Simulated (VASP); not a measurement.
A run of VASP 6.6.1 is set up as follows.

INCAR

```
SYSTEM = YbAl3
PREC = Accurate
ENCUT = 600
EDIFF = 1E-6
ISMEAR = -1
SIGMA = 0.05
LREAL = .False.
LASPH = .True.
NELM = 100
ALGO = Normal
ISIF = 3
LWAVE = .False.
LCHARG = .False.
ISPIN = 2
MAGMOM = 1 0 0 0
LORBIT = 11
LMAXMIX = 6
GGA = RP
IVDW = 11
IBRION = 2
NSW = 40
EDIFFG = -0.01
```

The input KPOINTS:

```
regular mesh
0
Gamma
  6 6 6
  0 0 0
```

POSCAR

```
YbAl3
1.0
    4.2921000000      0.0000000000      0.0000000000
    0.0000000000      4.2921000000      0.0000000000
    0.0000000000      0.0000000000      4.2921000000
Yb Al
1 3
Direct
    0.0000000000      0.0000000000      0.0000000000
    0.5000000000      0.0000000000      0.5000000000
    0.5000000000      0.5000000000      0.0000000000
    0.0000000000      0.5000000000      0.5000000000
```

Potentials or basis: VASP PAW PBE potentials, release 64 (Yb, Al).

The run is started by

```bash
$ cat potpaw_PBE.64/Yb/POTCAR potpaw_PBE.64/Al/POTCAR > POTCAR
$ mpirun -np 1 vasp_std > vasp.out
```

Problem. What does it give for the space group after relaxing (to 0.05 Å)?

Solution. Pm-3m (No. 221).

Problem. Predict the dispersion energy per atom.

Solution. -0.349 eV.

Problem. Estimate the net moment.

Solution. 0.00 μB per cell.

Final structure:
```xyz
4
Lattice="4.2198 0.0000 0.0000 0.0000 4.2198 0.0000 0.0000 0.0000 4.2198" Properties=species:S:1:pos:R:3 pbc="T T T"
Yb    0.0000    0.0000    0.0000
Al    2.1099    0.0000    2.1099
Al    2.1099    2.1099    0.0000
Al    0.0000    2.1099    2.1099
```

 The state reached can hang on the start; a lower one may exist.

The RPBE+D3 cell relaxation behind this (4 atoms in its input) needed 7 min on one MPI rank of Intel Xeon 6975P-C (Granite Rapids). The host was shared with other jobs, which can slow a run.
